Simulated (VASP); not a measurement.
# SrB6 (Pm-3m) in VASP: single point with PBEsol

Aim: the single point of SrB6 with PBEsol.

Everything below comes from runs of VASP 6.6.1. Logs are shortened: lines on timing, memory, paths and dates and some standing lists are left out, and cuts for length are marked.

### Step 1. The cell of the first run

Symmetry: Pm-3m, No. 221, cubic system. The conventional cell has a = 4.173 Å, b = 4.173 Å, c = 4.173 Å, α = 90.00°, β = 90.00°, γ = 90.00°. Within 4.0 Å of Sr (site symmetry m-3m) lie 24 B at 3.07 Å. Within 2.3 Å of B (site symmetry 4mm) lie 5 B at 1.69 to 1.75 Å.

### Step 2. Single point, PBEsol

File POSCAR:

```
SrB6
1.0
    4.1727204619      0.0000000000      0.0000000000
    0.0000000000      4.1727204619      0.0000000000
    0.0000000000      0.0000000000      4.1727204619
Sr B
1 6
Direct
    0.0000000000      0.0000000000      0.0000000000
    0.5000000000      0.5000000000      0.2028561594
    0.5000000000      0.5000000000      0.7971438406
    0.2028561594      0.5000000000      0.5000000000
    0.7971438406      0.5000000000      0.5000000000
    0.5000000000      0.2028561594      0.5000000000
    0.5000000000      0.7971438406      0.5000000000
```

File INCAR.step1:

```
SYSTEM = SrB6
PREC = Accurate
ENCUT = 420
EDIFF = 1E-6
ISMEAR = 0
SIGMA = 0.01
LREAL = .FALSE.
LASPH = .TRUE.
NELM = 120
ALGO = Normal
ISIF = 2
LWAVE = .FALSE.
LCHARG = .TRUE.
GGA = PS
NBANDS = 23
GGA_COMPAT = .FALSE.
NEDOS = 2001
LORBIT = 11
```

File KPOINTS.step1:

```
Automatic mesh
0
G
  8 8 8
  0 0 0
```

File INCAR.step2:

```
SYSTEM = SrB6
PREC = Accurate
ENCUT = 420
EDIFF = 1E-6
ISMEAR = -5
SIGMA = 0.01
LREAL = .FALSE.
LASPH = .TRUE.
NELM = 120
ALGO = Normal
ISIF = 2
LWAVE = .FALSE.
LCHARG = .FALSE.
GGA = PS
LORBIT = 11
NEDOS = 1001
ICHARG = 11
GGA_COMPAT = .FALSE.
```

File KPOINTS.step2:

```
Automatic mesh
0
G
  12 12 12
  0 0 0
```

Potentials or basis: VASP PAW PBE potentials, release 64 (Sr_sv, B).

Launch:

```bash
$ cat potpaw_PBE.64/Sr_sv/POTCAR potpaw_PBE.64/B/POTCAR > POTCAR
$ cp INCAR.step1 INCAR
$ cp KPOINTS.step1 KPOINTS
$ mpirun -np 1 vasp_std > vasp.out
$ cp INCAR.step2 INCAR
$ cp KPOINTS.step2 KPOINTS
$ mpirun -np 1 vasp_std > vasp.out
```

OUTCAR:

```text
SYSTEM = SrB6
   PREC = Accurate
   ENCUT = 420
   EDIFF = 1E-6
   ISMEAR = -5
   LREAL = .FALSE.
   LASPH = .TRUE.
   NELM = 120
   ISIF = 2
   GGA = PS
   LORBIT = 11
   ICHARG = 11

 ion  position               nearest neighbor table
   1  0.000  0.000  0.000-   2 3.07   3 3.07   4 3.07   5 3.07   6 3.07   7 3.07   4 3.07   5 3.07
                             6 3.07   7 3.07   2 3.07   3 3.07   4 3.07   5 3.07   4 3.07   5 3.07
   2  0.500  0.500  0.203-   3 1.69   4 1.75   5 1.75   6 1.75   7 1.75   1 3.07   1 3.07   1 3.07
                             1 3.07
   3  0.500  0.500  0.797-   2 1.69   4 1.75   5 1.75   6 1.75   7 1.75   1 3.07   1 3.07   1 3.07
                             1 3.07
   4  0.203  0.500  0.500-   5 1.69   3 1.75   2 1.75   6 1.75   7 1.75   1 3.07   1 3.07   1 3.07
                             1 3.07
   5  0.797  0.500  0.500-   4 1.69   3 1.75   2 1.75   6 1.75   7 1.75   1 3.07   1 3.07   1 3.07
                             1 3.07
   6  0.500  0.203  0.500-   7 1.69   3 1.75   4 1.75   5 1.75   2 1.75   1 3.07   1 3.07   1 3.07
                             1 3.07
   7  0.500  0.797  0.500-   6 1.69   3 1.75   4 1.75   5 1.75   2 1.75   1 3.07   1 3.07   1 3.07
                             1 3.07

  LATTYP: Found a simple cubic cell.
 ALAT       =     4.1727204619

  Lattice vectors:

 A1 = (   4.1727204619,   0.0000000000,   0.0000000000)
 A2 = (   0.0000000000,   4.1727204619,   0.0000000000)
 A3 = (   0.0000000000,   0.0000000000,   4.1727204619)

Analysis of symmetry for initial positions (statically):
=====================================================================
 Subroutine PRICEL returns:
 Original cell was already a primitive cell.

 Routine SETGRP: Setting up the symmetry group for a
 simple cubic supercell.

 Subroutine GETGRP returns: Found 48 space group operations
 (whereof 48 operations were pure point group operations)
 out of a pool of 48 trial point group operations.

The static configuration has the point symmetry O_h .

Analysis of symmetry for dynamics (positions and initial velocities):
=====================================================================
 Subroutine PRICEL returns:
 Original cell was already a primitive cell.

 Routine SETGRP: Setting up the symmetry group for a
 simple cubic supercell.

 Subroutine GETGRP returns: Found 48 space group operations
 (whereof 48 operations were pure point group operations)
 out of a pool of 48 trial point group operations.

The dynamic configuration has the point symmetry O_h .

 Subroutine INISYM returns: Found 48 space group operations
 (whereof 48 operations are pure point group operations),
 and found     1 'primitive' translations

----------------------------------------------------------------------------------------

                                     Primitive cell

  volume of cell :      72.6537

  direct lattice vectors                    reciprocal lattice vectors
     4.172720462  0.000000000  0.000000000     0.239651807  0.000000000  0.000000000
     0.000000000  4.172720462  0.000000000     0.000000000  0.239651807  0.000000000
     0.000000000  0.000000000  4.172720462     0.000000000  0.000000000  0.239651807

  length of vectors
     4.172720462  4.172720462  4.172720462     0.239651807  0.239651807  0.239651807

  position of ions in fractional coordinates (direct lattice)
     0.000000000  0.000000000  0.000000000
     0.500000000  0.500000000  0.202856159
     0.500000000  0.500000000  0.797143841
     0.202856159  0.500000000  0.500000000
     0.797143841  0.500000000  0.500000000
     0.500000000  0.202856159  0.500000000
     0.500000000  0.797143841  0.500000000

  ion indices of the primitive-cell ions
   primitive index   ion index
                 1           1
                 2           2
                 3           3
                 4           4
                 5           5
                 6           6
                 7           7

----------------------------------------------------------------------------------------

 KPOINTS: Automatic mesh

Automatic generation of k-mesh.
 Grid dimensions read from file:
 generate k-points for:   12   12   12

 Generating k-lattice:

  Cartesian coordinates                     Fractional coordinates (reciprocal lattice)
     0.019970984  0.000000000  0.000000000     0.083333333  0.000000000  0.000000000
     0.000000000  0.019970984  0.000000000     0.000000000  0.083333333  0.000000000
     0.000000000  0.000000000  0.019970984     0.000000000  0.000000000  0.083333333

  Length of vectors
     0.019970984  0.019970984  0.019970984

  Shift w.r.t. Gamma in fractional coordinates (k-lattice)
     0.000000000  0.000000000  0.000000000

 TETIRR: Found    854 inequivalent tetrahedra from    10368

 Subroutine IBZKPT returns following result:
 ===========================================

 Found     84 irreducible k-points:

 Following reciprocal coordinates:
            Coordinates               Weight
  0.000000  0.000000  0.000000      1.000000
  0.083333  0.000000  0.000000      6.000000
  0.166667  0.000000  0.000000      6.000000
  0.250000  0.000000  0.000000      6.000000
  0.333333  0.000000  0.000000      6.000000
  0.416667  0.000000  0.000000      6.000000
[... 16 lines left out ...]
  0.333333  0.333333  0.000000     12.000000
  0.416667  0.333333  0.000000     24.000000
 [... further k-points ...]
   k-points           NKPTS =     84   k-points in BZ     NKDIM =     84   number of bands    NBANDS=     18
   number of dos      NEDOS =   1001   number of ions     NIONS =      7
   total plane-waves  NPLWV =  21952
   dimension x,y,z NGX =    28 NGY =   28 NGZ =   28
   dimension x,y,z NGXF=    56 NGYF=   56 NGZF=   56
   ions per type =               1   6
   NGX,Y,Z   is equivalent  to a cutoff of  11.16, 11.16, 11.16 a.u.
   NGXF,Y,Z  is equivalent  to a cutoff of  22.31, 22.31, 22.31 a.u.
 SYSTEM =  SrB6
   PREC   = accura    normal or accurate (medium, high low for compatibility)
   ISTART =      0    job   : 0-new  1-cont  2-samecut
   ICHARG =     11    charge: 1-file 2-atom 10-const
   ISPIN  =      1    spin polarized calculation?
   LNONCOLLINEAR =      F non collinear calculations
   LSORBIT =      F    spin-orbit coupling
   LASPH  =      T    aspherical Exc in radial PAW
   ENCUT  =  420.0 eV  30.87 Ry    5.56 a.u.   6.97  6.97  6.97*2*pi/ulx,y,z
   NELM   =    120;   NELMIN=  2; NELMDL=  0     # of ELM steps
   EDIFF  = 0.1E-05   stopping-criterion for ELM
   LREAL  =      F    real-space projection
   EDIFFG = 0.1E-04   stopping-criterion for IOM
   NSW    =      0    number of steps for IOM
   IBRION =     -1    ionic relax: 0-MD 1-quasi-New 2-CG
   NFREE  =      0    steps in history (QN), initial steepest desc. (CG)
   ISIF   =      2    stress and relaxation
   ISYM   =      2    0-nonsym 1-usesym 2-fastsym
   POTIM  = 0.5000    time-step for ionic-motion
   TEBEG  =    0.0;   TEEND  =   0.0 temperature during run
   PSTRESS=    0.0 pullay stress
   NELECT =      28.0000    total number of electrons
   NUPDOWN=      -1.0000    fix difference up-down
   EMIN   =  10.00;   EMAX   =-10.00  energy-range for DOS
   EFERMI =   0.00;   METHOD = LEGACY
   ISMEAR =    -5;   SIGMA  =   0.01  broadening in eV -4-tet -1-fermi 0-gaus
   EFERMI_NEDOS =   21; number of points for ismear=-14 and -15
   IALGO  =     38    algorithm
   IMIX   =      4    mixing-type and parameters
     AMIX     =   0.40;   BMIX     =  1.00
     AMIX_MAG =   1.60;   BMIX_MAG =  1.00
  volume/ion in A,a.u.               =      10.38        70.04
  Fermi-wavevector in a.u.,A,eV,Ry     =   1.191356  2.251336 19.311144  1.419329
  Thomas-Fermi vector in A             =   2.327420
   LORBIT       =     11    0 simple, 1 ext, 2 COOP (PROOUT), +10 PAW based schemes
   GGA     = PS    functional components
   LHFCALC =     F    Hartree Fock is set to
   AEXX    =    0.0000 exact exchange contribution
   IVDW    =     0    specifies the selected vdW correction
   LEPSILON=     F    determine dielectric tensor
   LRPA    =     F    only Hartree local field effects (RPA)
 non-spin polarized calculation
 Fermi weights with tetrahedron method with Bloechl corrections
  energy-cutoff  :      420.00
  volume of cell :       72.65
 maximum number of plane-waves:      1452
 NGX is ok and might be reduce to    28

 number of electron      27.9999998 magnetization

 Free energy of the ion-electron system (eV)
  ---------------------------------------------------
  ext. energy  EPLUGINS =         0.00000000
  ---------------------------------------------------
  free energy    TOTEN  =       -47.17611685 eV

  energy without entropy =      -47.17611685  energy(sigma->0) =      -47.17611685

 E-fermi :   4.3851     XC(G=0): -10.8614

 val. band max:        4.3642020551   @ k =   0.3333   0.0000   0.0000
 cond. band min:       4.4411361148   @ k =   0.4167   0.0000   0.0000
 fundamental gap:      0.0769340597
 Fermi energy:         4.3851490933

 k-point     1 :       0.0000    0.0000    0.0000
  band No.  band energies     occupation
      1     -30.1214      2.00000
      2     -12.1903      2.00000
      3     -12.1903      2.00000
      4     -12.1903      2.00000
      5      -9.8219      2.00000
      6      -2.2270      2.00000
[... 10 lines left out ...]
     17       7.1991      0.00000
     18       8.4454      0.00000

 k-point     2 :       0.0833    0.0000    0.0000
  band No.  band energies     occupation
      1     -30.1209      2.00000
      2     -12.2156      2.00000
      3     -12.1879      2.00000
      4     -12.1879      2.00000
      5      -9.7839      2.00000
      6      -2.6821      2.00000
[... 10 lines left out ...]
     17       7.4315      0.00000
     18       8.5202      0.00000

 k-point     3 :       0.1667    0.0000    0.0000
  band No.  band energies     occupation
      1     -30.1193      2.00000
      2     -12.2819      2.00000
      3     -12.1816      2.00000
      4     -12.1816      2.00000
      5      -9.6802      2.00000
      6      -3.3302      2.00000
[... 10 lines left out ...]
     17       7.8935      0.00000
     18       8.7244      0.00000

 k-point     4 :       0.2500    0.0000    0.0000
  band No.  band energies     occupation
      1     -30.1171      2.00000
      2     -12.3671      2.00000
      3     -12.1729      2.00000
      4     -12.1729      2.00000
      5      -9.5372      2.00000
      6      -3.9222      2.00000
[... 375 lines left out ...]
      4     -12.1406      2.00000
      5      -9.2460      2.00000
      6      -4.4012      2.00000
[... 10 lines left out ...]
     17      10.1377      0.00000
     18      10.3411      0.00000

 k-point    23 :       0.3333    0.3333    0.0000
  band No.  band energies     occupation
      1     -30.1086      2.00000
      2     -12.3840      2.00000
      3     -12.3399      2.00000
      4     -12.1410      2.00000
      5      -9.2862      2.00000
      6      -3.9996      2.00000
[... 10 lines left out ...]
     17       9.8049      0.00000
     18      10.3188      0.00000

 k-point    24 :       0.4167    0.3333    0.0000
  band No.  band energies     occupation
      1     -30.1071      2.00000
      2     -12.4098      2.00000
      3     -12.3384      2.00000
      4     -12.1353      2.00000
      5      -9.2615      2.00000
      6      -4.0986      2.00000
[... 10 lines left out ...]
     17       9.9567      0.00000
     18      10.7224      0.00000

 [... further k-points ...]

------------------------ aborting loop because EDIFF is reached ----------------------------------------

  FORCE on cell =-STRESS in cart. coord.  units (eV):
  Direction    XX          YY          ZZ          XY          YZ          ZX
  --------------------------------------------------------------------------------------
  -------------------------------------------------------------------------------------
  Total        0.2174146      0.2174146      0.2174146      0.0000000      0.0000000      0.0000000
  in kB        4.7944788      4.7944788      4.7944788      0.0000000      0.0000000      0.0000000
  external PRESSURE =       4.7944788 kB  Pullay stress =       0.0000000 kB

 VOLUME and BASIS-vectors are now :
 -----------------------------------------------------------------------------
  energy-cutoff  :      420.00
  volume of cell :       72.65
      direct lattice vectors                 reciprocal lattice vectors
     4.172720462  0.000000000  0.000000000     0.239651807  0.000000000  0.000000000
     0.000000000  4.172720462  0.000000000     0.000000000  0.239651807  0.000000000
     0.000000000  0.000000000  4.172720462     0.000000000  0.000000000  0.239651807

 POSITION                                       TOTAL-FORCE (eV/Angst)
 -----------------------------------------------------------------------------------
      0.00000      0.00000      0.00000         0.000000      0.000000      0.000000
      2.08636      2.08636      0.84646        -0.000000      0.000000     -0.029834
      2.08636      2.08636      3.32626         0.000000     -0.000000      0.029834
      0.84646      2.08636      2.08636        -0.029834      0.000000      0.000000
      3.32626      2.08636      2.08636         0.029834     -0.000000     -0.000000
      2.08636      0.84646      2.08636         0.000000     -0.029834      0.000000
      2.08636      3.32626      2.08636        -0.000000      0.029834     -0.000000
 -----------------------------------------------------------------------------------
    total drift:                               -0.000000      0.000000      0.000000

  FREE ENERGIE OF THE ION-ELECTRON SYSTEM (eV)
  ---------------------------------------------------
  free  energy   TOTEN  =       -47.1761168481 eV

  energy  without entropy=      -47.1761168481  energy(sigma->0) =      -47.17611685

 total charge

# of ion       s       p       d       tot
------------------------------------------
    1        1.997   5.751   0.225   7.972
    2        0.694   1.354   0.000   2.047
    3        0.694   1.354   0.000   2.047
    4        0.694   1.354   0.000   2.047
    5        0.694   1.354   0.000   2.047
    6        0.694   1.354   0.000   2.047
    7        0.694   1.354   0.000   2.047
--------------------------------------------------
tot          6.159  13.872   0.225  20.256
```

It took 52 s on 1 thread of Intel Xeon 8481C, shared host; peak memory 0.2 GiB.

What came out:

* Valence electrons inside the program's atomic spheres: Sr 7.97; B 2.05

Levels at points of the mesh, in eV from the valence-band top:
```csv
k point,band 11,band 12,band 13,band 14,band 15,band 16,band 17,band 18
"(0.00, 0.00, 0.00)",-5.17,-0.28,-0.28,-0.28,2.83,2.83,2.83,4.08
"(0.50, 0.00, 0.00)",-2.08,-2.08,-1.62,-0.13,0.11,3.63,3.63,4.56
"(0.50, 0.50, 0.00)",-2.66,-2.66,-1.31,-1.31,3.42,3.42,5.38,5.41
"(0.50, 0.50, 0.50)",-3.74,-0.93,-0.93,-0.93,5.48,5.49,6.88,6.92
```

Caveat: the PAW data sets were made with another functional, which shifts forces and pressure a little.
